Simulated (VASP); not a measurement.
# LaS (Fm-3m) in VASP: further runs

Aim: see how the results for LaS move with the level of theory and the settings. Levels: r2SCAN, r2SCAN+rVV10. Tasks: relaxation of cell and atoms.

Program: VASP 6.6.1. These are calculated values, not measurements. Logs are shortened: lines on timing, memory, paths and dates and some standing lists are left out, and cuts for length are marked.

## Step 1: The crystal as given

It takes space group Fm-3m (No. 225, cubic). The conventional cell has a = 5.883 Å, b = 5.883 Å, c = 5.883 Å, α = 90.00°, β = 90.00°, γ = 90.00°. La (site symmetry m-3m) is surrounded by 6 S at 2.94 Å. S (site symmetry m-3m) is surrounded by 6 La at 2.94 Å.

The cell is a database's computed one.

## Step 2: Relaxation of cell and atoms, r2SCAN

INCAR

```
SYSTEM = LaS
PREC = Accurate
ENCUT = 600
EDIFF = 1E-7
ISMEAR = 0
SIGMA = 0.1
LREAL = .FALSE.
LASPH = .TRUE.
NELM = 100
ALGO = Normal
ISIF = 3
LWAVE = .FALSE.
LCHARG = .FALSE.
METAGGA = R2SCAN
LMIXTAU = .TRUE.
IBRION = 2
NSW = 90
EDIFFG = -0.005
```

KPOINTS

```
Automatic mesh
0
G
  12 12 12
  0 0 0
```

POSCAR

```
LaS
1.0
    0.0000000000      2.9415976300      2.9415976300
    2.9415976300      0.0000000000      2.9415976300
    2.9415976300      2.9415976300      0.0000000000
La S
1 1
Direct
    0.0000000000      0.0000000000      0.0000000000
    0.5000000000      0.5000000000      0.5000000000
```

Potentials or basis: VASP PAW PBE potentials, release 64 (La, S).

On the command line:

```
$ cat potpaw_PBE.64/La/POTCAR potpaw_PBE.64/S/POTCAR > POTCAR
$ mpirun -np 1 vasp_std > vasp.out
```

OUTCAR:

```text
SYSTEM = LaS
   PREC = Accurate
   ENCUT = 600
   EDIFF = 1E-7
   ISMEAR = 0
   LREAL = .FALSE.
   LASPH = .TRUE.
   NELM = 100
   ISIF = 3
   METAGGA = R2SCAN
   IBRION = 2
   NSW = 90
   EDIFFG = -0.005

 ion  position               nearest neighbor table
   1  0.000  0.000  0.000-   2 2.94   2 2.94   2 2.94   2 2.94   2 2.94   2 2.94
   2  0.500  0.500  0.500-   1 2.94   1 2.94   1 2.94   1 2.94   1 2.94   1 2.94

  LATTYP: Found a face centered cubic cell.
 ALAT       =     5.8831952600

  Lattice vectors:

 A1 = (   0.0000000000,   2.9415976300,   2.9415976300)
 A2 = (   2.9415976300,   0.0000000000,   2.9415976300)
 A3 = (   2.9415976300,   2.9415976300,   0.0000000000)

Analysis of symmetry for initial positions (statically):
=====================================================================
 Subroutine PRICEL returns:
 Original cell was already a primitive cell.

 Routine SETGRP: Setting up the symmetry group for a
 face centered cubic supercell.

 Subroutine GETGRP returns: Found 48 space group operations
 (whereof 48 operations were pure point group operations)
 out of a pool of 48 trial point group operations.

The static configuration has the point symmetry O_h .

Analysis of symmetry for dynamics (positions and initial velocities):
=====================================================================
 Subroutine PRICEL returns:
 Original cell was already a primitive cell.

 Routine SETGRP: Setting up the symmetry group for a
 face centered cubic supercell.

 Subroutine GETGRP returns: Found 48 space group operations
 (whereof 48 operations were pure point group operations)
 out of a pool of 48 trial point group operations.

The dynamic configuration has the point symmetry O_h .

 Subroutine INISYM returns: Found 48 space group operations
 (whereof 48 operations are pure point group operations),
 and found     1 'primitive' translations

----------------------------------------------------------------------------------------

                                     Primitive cell

  volume of cell :      50.9073

  direct lattice vectors                    reciprocal lattice vectors
     0.000000000  2.941597630  2.941597630    -0.169975660  0.169975660  0.169975660
     2.941597630  0.000000000  2.941597630     0.169975660 -0.169975660  0.169975660
     2.941597630  2.941597630  0.000000000     0.169975660  0.169975660 -0.169975660

  length of vectors
     4.160047263  4.160047263  4.160047263     0.294406480  0.294406480  0.294406480

  position of ions in fractional coordinates (direct lattice)
     0.000000000  0.000000000  0.000000000
     0.500000000  0.500000000  0.500000000

  ion indices of the primitive-cell ions
   primitive index   ion index
                 1           1
                 2           2

----------------------------------------------------------------------------------------

 KPOINTS: Automatic mesh

Automatic generation of k-mesh.
 Grid dimensions read from file:
 generate k-points for:   12   12   12

 Generating k-lattice:

  Cartesian coordinates                     Fractional coordinates (reciprocal lattice)
    -0.014164638  0.014164638  0.014164638     0.083333333  0.000000000  0.000000000
     0.014164638 -0.014164638  0.014164638     0.000000000  0.083333333  0.000000000
     0.014164638  0.014164638 -0.014164638     0.000000000  0.000000000  0.083333333

  Length of vectors
     0.024533873  0.024533873  0.024533873

  Shift w.r.t. Gamma in fractional coordinates (k-lattice)
     0.000000000  0.000000000  0.000000000

 Subroutine IBZKPT returns following result:
 ===========================================

 Found     72 irreducible k-points:

 Following reciprocal coordinates:
            Coordinates               Weight
  0.000000  0.000000  0.000000      1.000000
  0.083333  0.000000  0.000000      8.000000
  0.166667  0.000000  0.000000      8.000000
  0.250000  0.000000  0.000000      8.000000
  0.333333  0.000000  0.000000      8.000000
  0.416667  0.000000  0.000000      8.000000
[... 16 lines left out ...]
  0.500000  0.166667  0.000000     24.000000
 -0.416667  0.166667  0.000000     24.000000
 [... further k-points ...]
   k-points           NKPTS =     72   k-points in BZ     NKDIM =     72   number of bands    NBANDS=     12
   number of dos      NEDOS =    301   number of ions     NIONS =      2
   total plane-waves  NPLWV =  46656
   dimension x,y,z NGX =    36 NGY =   36 NGZ =   36
   dimension x,y,z NGXF=    72 NGYF=   72 NGZF=   72
   ions per type =               1   1
   NGX,Y,Z   is equivalent  to a cutoff of  14.39, 14.39, 14.39 a.u.
   NGXF,Y,Z  is equivalent  to a cutoff of  28.77, 28.77, 28.77 a.u.
 SYSTEM =  LaS
   PREC   = accura    normal or accurate (medium, high low for compatibility)
   ISTART =      0    job   : 0-new  1-cont  2-samecut
   ICHARG =      2    charge: 1-file 2-atom 10-const
   ISPIN  =      1    spin polarized calculation?
   LNONCOLLINEAR =      F non collinear calculations
   LSORBIT =      F    spin-orbit coupling
   LASPH  =      T    aspherical Exc in radial PAW
   ENCUT  =  600.0 eV  44.10 Ry    6.64 a.u.   8.31  8.31  8.31*2*pi/ulx,y,z
   NELM   =    100;   NELMIN=  2; NELMDL= -5     # of ELM steps
   EDIFF  = 0.1E-06   stopping-criterion for ELM
   LREAL  =      F    real-space projection
   EDIFFG = -.5E-02   stopping-criterion for IOM
   NSW    =     90    number of steps for IOM
   IBRION =      2    ionic relax: 0-MD 1-quasi-New 2-CG
   NFREE  =      1    steps in history (QN), initial steepest desc. (CG)
   ISIF   =      3    stress and relaxation
   ISYM   =      2    0-nonsym 1-usesym 2-fastsym
   POTIM  = 0.5000    time-step for ionic-motion
   TEBEG  =    0.0;   TEEND  =   0.0 temperature during run
   PSTRESS=    0.0 pullay stress
   NELECT =      17.0000    total number of electrons
   NUPDOWN=      -1.0000    fix difference up-down
   EMIN   =  10.00;   EMAX   =-10.00  energy-range for DOS
   EFERMI =   0.00;   METHOD = LEGACY
   ISMEAR =     0;   SIGMA  =   0.10  broadening in eV -4-tet -1-fermi 0-gaus
   EFERMI_NEDOS =   21; number of points for ismear=-14 and -15
   IALGO  =     38    algorithm
   IMIX   =      4    mixing-type and parameters
     AMIX     =   0.40;   BMIX     =  1.00
     AMIX_MAG =   1.60;   BMIX_MAG =  1.00
  volume/ion in A,a.u.               =      25.45       171.77
  Fermi-wavevector in a.u.,A,eV,Ry     =   1.135790  2.146331 17.551759  1.290018
  Thomas-Fermi vector in A             =   2.272494
   LORBIT       =      0    0 simple, 1 ext, 2 COOP (PROOUT), +10 PAW based schemes
   METAGGA = R2SCAN    functional components
   LHFCALC =     F    Hartree Fock is set to
   AEXX    =    0.0000 exact exchange contribution
   IVDW    =     0    specifies the selected vdW correction
   LEPSILON=     F    determine dielectric tensor
   LRPA    =     F    only Hartree local field effects (RPA)
 conjugate gradient relaxation of ions
 non-spin polarized calculation
 Gauss-broadening in eV      SIGMA  =   0.10
  energy-cutoff  :      600.00
  volume of cell :       50.91
 maximum number of plane-waves:      1731
 NGX is ok and might be reduce to    36
   NGX = 17   NGY = 17   NGZ = 17

 number of electron      17.0000000 magnetization

 Free energy of the ion-electron system (eV)
  ---------------------------------------------------
  ext. energy  EPLUGINS =         0.00000000
  ---------------------------------------------------
  free energy    TOTEN  =       -42.63774091 eV

  energy without entropy =      -42.63317262  energy(sigma->0) =      -42.63545677

 E-fermi :   9.0212     XC(G=0): -10.5215

 val. band max:        9.0168931761   @ k =  -0.3333   0.4167   0.1667
 cond. band min:       9.0619267730   @ k =  -0.0833   0.0833   0.0000
 fundamental gap:      0.0450335969
 Fermi energy:         9.0212112489

 k-point     1 :       0.0000    0.0000    0.0000
  band No.  band energies     occupation
      1     -25.4707      2.00000
      2      -8.5641      2.00000
      3      -8.5641      2.00000
      4      -8.5641      2.00000
      5      -5.7607      2.00000
      6       5.3104      2.00000
      7       5.3104      2.00000
      8       5.3104      2.00000
      9       9.1862      0.01962
     10       9.1862      0.01962
     11       9.1862      0.01962
     12      10.1942      0.00000

 k-point     2 :       0.0833    0.0000    0.0000
  band No.  band energies     occupation
      1     -25.4658      2.00000
      2      -8.6780      2.00000
      3      -8.5676      2.00000
      4      -8.5676      2.00000
      5      -5.6293      2.00000
      6       5.0815      2.00000
      7       5.1683      2.00000
      8       5.1683      2.00000
      9       9.1579      0.05315
     10       9.2908      0.00014
     11       9.2908      0.00014
     12      10.3740      0.00000

 k-point     3 :       0.1667    0.0000    0.0000
  band No.  band energies     occupation
      1     -25.4521      2.00000
      2      -8.9497      2.00000
      3      -8.5770      2.00000
      4      -8.5770      2.00000
      5      -5.3084      2.00000
      6       4.5380      2.00000
      7       4.8305      2.00000
      8       4.8305      2.00000
      9       9.1617      0.04690
     10       9.5801      0.00000
     11       9.5801      0.00000
     12      10.7136      0.00000

 k-point     4 :       0.2500    0.0000    0.0000
  band No.  band energies     occupation
      1     -25.4334      2.00000
      2      -9.2604      2.00000
      3      -8.5898      2.00000
      4      -8.5898      2.00000
      5      -4.9260      2.00000
      6       3.9148      2.00000
      7       4.4486      2.00000
      8       4.4486      2.00000
      9       9.3142      0.00003
     10       9.9875      0.00000
     11       9.9875      0.00000
     12      10.9168      0.00000

 k-point     5 :       0.3333    0.0000    0.0000
  band No.  band energies     occupation
      1     -25.4145      2.00000
      2      -9.5275      2.00000
      3      -8.6024      2.00000
      4      -8.6024      2.00000
      5      -4.5812      2.00000
      6       3.3720      2.00000
      7       4.1256      2.00000
      8       4.1256      2.00000
      9       9.6399      0.00000
     10      10.3815      0.00000
     11      10.3815      0.00000
     12      11.0000      0.00000
[... 228 lines left out ...]
      1     -25.4152      2.00000
      2      -9.3138      2.00000
      3      -8.6757      2.00000
      4      -8.6675      2.00000
      5      -4.9127      2.00000
      6       3.5680      2.00000
      7       4.5982      2.00000
      8       4.7406      2.00000
      9       8.4700      2.00000
     10      10.5491      0.00000
     11      10.6337      0.00000
     12      10.8197      0.00000

 k-point    22 :       0.4167    0.1667    0.0000
  band No.  band energies     occupation
      1     -25.3998      2.00000
      2      -9.4929      2.00000
      3      -8.7003      2.00000
      4      -8.6799      2.00000
      5      -4.7263      2.00000
      6       3.4736      2.00000
      7       4.2455      2.00000
      8       4.4194      2.00000
      9       8.8938      1.92840
     10      10.6608      0.00000
     11      10.7435      0.00000
     12      10.9422      0.00000

 k-point    23 :       0.5000    0.1667    0.0000
  band No.  band energies     occupation
      1     -25.3901      2.00000
      2      -9.6008      2.00000
      3      -8.7390      2.00000
      4      -8.6690      2.00000
      5      -4.5911      2.00000
      6       3.3597      2.00000
      7       4.1201      2.00000
      8       4.1503      2.00000
      9       9.4884      0.00000
     10      10.6080      0.00000
     11      10.7372      0.00000
     12      10.9555      0.00000

 k-point    24 :      -0.4167    0.1667    0.0000
  band No.  band energies     occupation
      1     -25.3888      2.00000
      2      -9.6212      2.00000
      3      -8.7700      2.00000
      4      -8.6458      2.00000
      5      -4.5326      2.00000
      6       3.2428      2.00000
      7       3.9795      2.00000
      8       4.2428      2.00000
      9      10.0373      0.00000
     10      10.3820      0.00000
     11      10.6293      0.00000
     12      10.9474      0.00000

 [... further k-points ...]

------------------------ aborting loop because EDIFF is reached ----------------------------------------

  FORCE on cell =-STRESS in cart. coord.  units (eV):
  Direction    XX          YY          ZZ          XY          YZ          ZX
  --------------------------------------------------------------------------------------
  -------------------------------------------------------------------------------------
  Total       -0.0002439     -0.0002439     -0.0002439      0.0000000      0.0000000     -0.0000000
  in kB       -0.0076758     -0.0076758     -0.0076758      0.0000000      0.0000000     -0.0000000
  external PRESSURE =      -0.0076758 kB  Pullay stress =       0.0000000 kB

 VOLUME and BASIS-vectors are now :
 -----------------------------------------------------------------------------
  energy-cutoff  :      600.00
  volume of cell :       50.91
      direct lattice vectors                 reciprocal lattice vectors
     0.000000000  2.941597630  2.941597630    -0.169975660  0.169975660  0.169975660
     2.941597630  0.000000000  2.941597630     0.169975660 -0.169975660  0.169975660
     2.941597630  2.941597630  0.000000000     0.169975660  0.169975660 -0.169975660

 POSITION                                       TOTAL-FORCE (eV/Angst)
 -----------------------------------------------------------------------------------
      0.00000      0.00000      0.00000         0.000000     -0.000000     -0.000000
      2.94160      2.94160      2.94160        -0.000000      0.000000      0.000000
 -----------------------------------------------------------------------------------
    total drift:                               -0.000000     -0.000000     -0.000000

  FREE ENERGIE OF THE ION-ELECTRON SYSTEM (eV)
  ---------------------------------------------------
  free  energy   TOTEN  =       -42.6377409132 eV

  energy  without entropy=      -42.6331726240  energy(sigma->0) =      -42.63545677

 reached required accuracy - stopping structural energy minimisation
```

Wall time 4 min (1 thread of Intel Xeon 6975P-C (Granite Rapids), shared host); peak memory 0.28 GiB.

Results:

```yaml
Free_energy: -42.6377 eV
Pressure_after_relaxing: 0.0 GPa
Band_gap_on_the_k_mesh: none (metal or under the smearing width)
```

Final structure:
```xyz
2
Lattice="0.0000 2.9416 2.9416 2.9416 0.0000 2.9416 2.9416 2.9416 0.0000" Properties=species:S:1:pos:R:3 pbc="T T T"
La    0.0000    0.0000    0.0000
S     2.9416    2.9416    2.9416
```

Levels at points of the mesh, in eV from the Fermi level:
```
           k point  band 5  band 6  band 7  band 8  band 9  band 10  band 11  band 12
(0.00, 0.00, 0.00)  -14.78   -3.71   -3.71   -3.71    0.16     0.16     0.16     1.17
(0.50, 0.00, 0.00)  -13.28   -6.14   -5.18   -5.18    1.24     1.66     1.66     2.02
(0.50, 0.50, 0.00)  -14.68   -4.17   -3.78   -3.78   -1.91     1.87     1.87     2.00
```

Caveat: the relaxation stopped at its first step, so nothing moved; the PAW data sets were made with another functional, which shifts forces and pressure a little. Spin-orbit coupling is left out, which matters for the levels of La.

## Step 3: Relaxation of cell and atoms, r2SCAN+rVV10

INCAR, as its differences from that of step 2:

```diff
@@ -15,2 +15,6 @@
 LMIXTAU = .TRUE.
+LUSE_VDW = .TRUE.
+IVDW_NL = 2
+BPARAM = 11.95
+CPARAM = 0.0093
 IBRION = 2
```

KPOINTS is that of step 2.

POSCAR is that of step 2.

Potentials or basis: VASP PAW PBE potentials, release 64 (La, S).

On the command line:

```
$ cat potpaw_PBE.64/La/POTCAR potpaw_PBE.64/S/POTCAR > POTCAR
$ mpirun -np 1 vasp_std > vasp.out
```

It took 11 min on 1 thread of Intel Xeon 6975P-C (Granite Rapids), shared host; peak memory 0.45 GiB.

The run converged. Its results:

```yaml
Free_energy: -42.3459 eV
Relaxed_volume: 25.23 Å³/atom
Relaxed_cell: a = 4.148 Å, b = 4.148 Å, c = 4.148 Å, α = 60.00°, β = 60.00°, γ = 60.00°
Space_group_after_relaxing_to_0.05_Å: Fm-3m (No. 225)
Energy_gained_by_relaxing: 0.5 meV/atom
Ionic_steps: 3
Pressure_after_relaxing: 0.0 GPa
Band_gap_on_the_k_mesh: none (metal or under the smearing width)
```

The path:
| step | energy change (eV) | largest force (eV/Å) | pressure (GPa) | volume (Å³) |
| --- | --- | --- | --- | --- |
| 1 | 0.0000 | 0.0000 | -0.78 | 50.91 |
| 2 | 0.0000 | 0.0000 | 0.79 | 50.01 |
| 3 | -0.0011 | 0.0000 | 0.00 | 50.45 |

Final structure:
```yaml
crystal:
  lattice:
    - [0.00000, 2.93285, 2.93285]
    - [2.93285, 0.00000, 2.93285]
    - [2.93285, 2.93285, 0.00000]
  atoms:
    - { symbol: La, position: [0.00000, 0.00000, 0.00000] }
    - { symbol: S, position: [0.50000, 0.50000, 0.50000] }
```

Levels at points of the mesh, in eV from the Fermi level:
```csv
k point,band 6,band 7,band 8,band 9,band 10,band 11
"(0.00, 0.00, 0.00)",-3.69,-3.69,-3.69,0.17,0.17,0.17
"(0.50, 0.00, 0.00)",-6.16,-5.18,-5.18,1.27,1.71,1.71
"(0.50, 0.50, 0.00)",-4.13,-3.75,-3.75,-1.94,1.92,1.93
```

Caveat: the PAW data sets were made with another functional, which shifts forces and pressure a little; pairwise dispersion overbinds metals, which lowers pressure and volume.
